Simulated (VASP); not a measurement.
# TiOs (C2/m) in VASP: single point with PBEsol

Aim: the single point of TiOs with PBEsol.

Program: VASP 6.6.1. These are calculated values, not measurements. Logs are shortened: lines on timing, memory, paths and dates and some standing lists are left out, and cuts for length are marked.

**1. The cell of the first run**

The typed cell holds 8 atoms: a = 2.868 Å, b = 2.868 Å, c = 22.321 Å, α = 90.00°, β = 59.08°, γ = 120.00°.

**2. Single point, PBEsol**

Contents of INCAR:

```
SYSTEM = TiOs
ALGO = Normal
EDIFF = 1E-6
ENCUT = 420
GGA = PS
GGA_COMPAT = .FALSE.
ISIF = 2
ISMEAR = 0
LASPH = .TRUE.
LCHARG = .FALSE.
LREAL = .FALSE.
LWAVE = .FALSE.
NBANDS = 66
NELM = 120
PREC = Accurate
SIGMA = 0.1
```

Contents of KPOINTS:

```
k-points
0
G
  12 12 2
  0 0 0
```

Contents of POSCAR:

```
TiOs
1.0
    2.8679136055      0.0000000000      0.0000000000
   -1.4339568027      2.4836860382      0.0000000000
   11.4679762831      6.6210391941     17.9683216879
Ti Os
4 4
Direct
    0.5183049163      0.2591524581      0.0278267502
    0.4901514739      0.2450757370      0.1581473052
    0.4619980316      0.2309990158      0.2884678601
    0.4338445893      0.2169222946      0.4187884150
    0.4338445893      0.2169222946      0.5437884150
    0.4619980316      0.2309990158      0.6634678601
    0.4901514739      0.2450757370      0.7831473052
    0.5183049163      0.2591524581      0.9028267502
```

Potentials or basis: VASP PAW PBE potentials, release 64 (Ti_sv, Os_sv_GW).

Launch:

```
cat potpaw_PBE.64/Ti_sv/POTCAR potpaw_PBE.64/Os_sv_GW/POTCAR > POTCAR
mpirun -np 1 vasp_std > vasp.out
```

OUTCAR:

```text
SYSTEM = TiOs
   EDIFF = 1E-6
   ENCUT = 420
   GGA = PS
   ISIF = 2
   ISMEAR = 0
   LASPH = .TRUE.
   LREAL = .FALSE.
   NELM = 120
   PREC = Accurate

 ion  position               nearest neighbor table
   1  0.518  0.259  0.028-   8 2.79   8 2.79   8 2.79   2 2.87   2 2.87   2 2.87
   2  0.490  0.245  0.158-   3 2.87   3 2.87   3 2.87   1 2.87   1 2.87   1 2.87
   3  0.462  0.231  0.288-   2 2.87   4 2.87   2 2.87   4 2.87   2 2.87   4 2.87
   4  0.434  0.217  0.419-   5 2.79   5 2.79   5 2.79   3 2.87   3 2.87   3 2.87
   5  0.434  0.217  0.544-   6 2.71   6 2.71   6 2.71   4 2.79   4 2.79   4 2.79
   6  0.462  0.231  0.663-   5 2.71   7 2.71   5 2.71   7 2.71   5 2.71   7 2.71
   7  0.490  0.245  0.783-   8 2.71   6 2.71   8 2.71   8 2.71   6 2.71   6 2.71
   8  0.518  0.259  0.903-   7 2.71   7 2.71   7 2.71   1 2.79   1 2.79   1 2.79

  LATTYP: Found a base centered monoclinic cell.
 ALAT       =     4.9673720765
 B/A-ratio  =     0.5773502692
 C/A-ratio  =     3.6326736482
 COS(beta)  =    -0.0919951460

  Lattice vectors:

 A1 = (   2.8679136055,   0.0000000000,   0.0000000000)
 A2 = (   1.4339568028,   2.4836860382,   0.0000000000)
 A3 = (  -1.4376349418,  -0.8300189205,  17.9683216879)

Analysis of symmetry for initial positions (statically):
=====================================================================
 Subroutine PRICEL returns:
 Original cell was already a primitive cell.

 Routine SETGRP: Setting up the symmetry group for a
 base centered monoclinic supercell.

 Subroutine GETGRP returns: Found  4 space group operations
 (whereof  2 operations were pure point group operations)
 out of a pool of  4 trial point group operations.

The static configuration has the point symmetry C_1h.
 The point group associated with its full space group is C_2h.

Analysis of symmetry for dynamics (positions and initial velocities):
=====================================================================
 Subroutine PRICEL returns:
 Original cell was already a primitive cell.

 Routine SETGRP: Setting up the symmetry group for a
 base centered monoclinic supercell.

 Subroutine GETGRP returns: Found  4 space group operations
 (whereof  2 operations were pure point group operations)
 out of a pool of  4 trial point group operations.

The dynamic configuration has the point symmetry C_1h.
 The point group associated with its full space group is C_2h.

 Subroutine INISYM returns: Found  4 space group operations
 (whereof  2 operations are pure point group operations),
 and found     1 'primitive' translations

[... 106 lines left out ...]
   EDIFF  = 0.1E-05   stopping-criterion for ELM
   LREAL  =      F    real-space projection
[... 7 lines left out ...]
   TEBEG  =    0.0;   TEEND  =   0.0 temperature during run
   PSTRESS=    0.0 pullay stress
   NELECT =     112.0000    total number of electrons
   NUPDOWN=      -1.0000    fix difference up-down
   EMIN   =  10.00;   EMAX   =-10.00  energy-range for DOS
   EFERMI =   0.00;   METHOD = LEGACY
   ISMEAR =     0;   SIGMA  =   0.10  broadening in eV -4-tet -1-fermi 0-gaus
   EFERMI_NEDOS =   21; number of points for ismear=-14 and -15
   IALGO  =     38    algorithm
   IMIX   =      4    mixing-type and parameters
     AMIX     =   0.40;   BMIX     =  1.00
     AMIX_MAG =   1.60;   BMIX_MAG =  1.00
  volume/ion in A,a.u.               =      16.00       107.96
  Fermi-wavevector in a.u.,A,eV,Ry     =   1.565876  2.959077 33.361052  2.451968
  Thomas-Fermi vector in A             =   2.668287
   LORBIT       =      0    0 simple, 1 ext, 2 COOP (PROOUT), +10 PAW based schemes
   GGA     = PS    functional components
   LHFCALC =     F    Hartree Fock is set to
   AEXX    =    0.0000 exact exchange contribution
   IVDW    =     0    specifies the selected vdW correction
   LEPSILON=     F    determine dielectric tensor
   LRPA    =     F    only Hartree local field effects (RPA)
 non-spin polarized calculation
 Gauss-broadening in eV      SIGMA  =   0.10
  energy-cutoff  :      420.00
  volume of cell :      127.99
 maximum number of plane-waves:      2518
   NGX =  9   NGY =  9   NGZ = 73

 number of electron     111.9999997 magnetization

 Free energy of the ion-electron system (eV)
  ---------------------------------------------------
  ext. energy  EPLUGINS =         0.00000000
  ---------------------------------------------------
  free energy    TOTEN  =       -85.48681871 eV

  energy without entropy =      -85.43345328  energy(sigma->0) =      -85.46013599

 E-fermi :  10.0660     XC(G=0): -12.9611

 val. band max:       10.0631508349   @ k =   0.0000   0.0833   0.0000
 cond. band min:      10.0672276798   @ k =  -0.3333   0.4167   0.0000
 fundamental gap:      0.0040768449
 Fermi energy:        10.0659867729

 k-point     1 :       0.0000    0.0000    0.0000
  band No.  band energies     occupation
      1     -76.3879      2.00000
      2     -76.3410      2.00000
      3     -76.0237      2.00000
      4     -76.0234      2.00000
      5     -46.3586      2.00000
      6     -46.3536      2.00000
[... 1645 lines left out ...]
     65      12.2467      0.00000
     66      12.3231      0.00000

 [... further k-points ...]

------------------------ aborting loop because EDIFF is reached ----------------------------------------

  FORCE on cell =-STRESS in cart. coord.  units (eV):
  Direction    XX          YY          ZZ          XY          YZ          ZX
  --------------------------------------------------------------------------------------
  -------------------------------------------------------------------------------------
  Total      -15.5700400    -15.6059734     -6.1133219      0.0311192      0.0090915      0.0157460
  in kB     -194.9081669   -195.3579868    -76.5275080      0.3895555      0.1138086      0.1971115
  external PRESSURE =    -155.5978873 kB  Pullay stress =       0.0000000 kB

 VOLUME and BASIS-vectors are now :
 -----------------------------------------------------------------------------
  energy-cutoff  :      420.00
  volume of cell :      127.99
      direct lattice vectors                 reciprocal lattice vectors
     2.867913606  0.000000000  0.000000000     0.348685539  0.201313690 -0.296723501
    -1.433956803  2.483686038  0.000000000     0.000000000  0.402627379 -0.148361750
    11.467976283  6.621039194 17.968321688     0.000000000  0.000000000  0.055653500

 POSITION                                       TOTAL-FORCE (eV/Angst)
 -----------------------------------------------------------------------------------
      1.43396      0.82790      0.50000        -0.000198     -0.000114     -0.090165
      2.86791      1.65579      2.84164        -0.001164     -0.000672     -0.438565
      4.30187      2.48369      5.18328         0.001164      0.000672      0.438565
      5.73583      3.31158      7.52492         0.000198      0.000114      0.090165
      7.16932      4.13921      9.77097        -0.003402     -0.001964     -0.040066
      8.60236      4.96658     11.92140         0.000259      0.000150     -0.156451
     10.03540      5.79394     14.07184        -0.000259     -0.000150      0.156451
     11.46844      6.62130     16.22228         0.003402      0.001964      0.040066
 -----------------------------------------------------------------------------------
    total drift:                               -0.000019     -0.000010      0.000004

  FREE ENERGIE OF THE ION-ELECTRON SYSTEM (eV)
  ---------------------------------------------------
  free  energy   TOTEN  =       -85.4868187069 eV

  energy  without entropy=      -85.4334532768  energy(sigma->0) =      -85.46013599
```

stdout:

```text
POSCAR found type information on POSCAR TiOs
 POSCAR found :  2 types and       8 ions
 scaLAPACK will be used
 -----------------------------------------------------------------------------
|                                                                             |
|                                                                             |
|     You enforced a specific xc type in the INCAR file but a different       |
|     I HOPE YOU KNOW WHAT YOU ARE DOING!                                     |
|                                                                             |
 -----------------------------------------------------------------------------

 LDA part: xc-table for (Slater+PW92), standard interpolation
 POSCAR, INCAR and KPOINTS ok, starting setup
 FFT: planning ... GRIDC
 FFT: planning ... GRID_SOFT
 FFT: planning ... GRID
 WAVECAR not read
 entering main loop
```

Wall time 28 min (1 thread of Intel Xeon Platinum 8259CL at 2.50GHz (Skylake/Cascade Lake), shared host); peak memory 0.53 GiB.

What came out:

- Free energy: -85.4868 eV
- Pressure: -15.6 GPa
- Largest force: 0.439 eV/Å
- Band gap on the k mesh: zero (bands 56 and 57 overlap by 0.83 eV)

Forces in eV/Å, atoms in the order of the input:
```
Ti   0.000  0.000 -0.090
Ti  -0.001 -0.001 -0.439
Ti   0.001  0.001  0.439
Ti   0.000  0.000  0.090
Os  -0.003 -0.002 -0.040
Os   0.000  0.000 -0.156
Os   0.000  0.000  0.156
Os   0.003  0.002  0.040
```

Stress tensor (GPa, compression positive):
```
-19.49   0.04   0.02
  0.04 -19.54   0.01
  0.02   0.01  -7.65
```

Caveat: the stress differs along the axes, from -20 to -8 GPa; the PAW data sets were made with another functional, which shifts forces and pressure a little; spin-orbit coupling is left out, which moves the levels of the heavy elements.
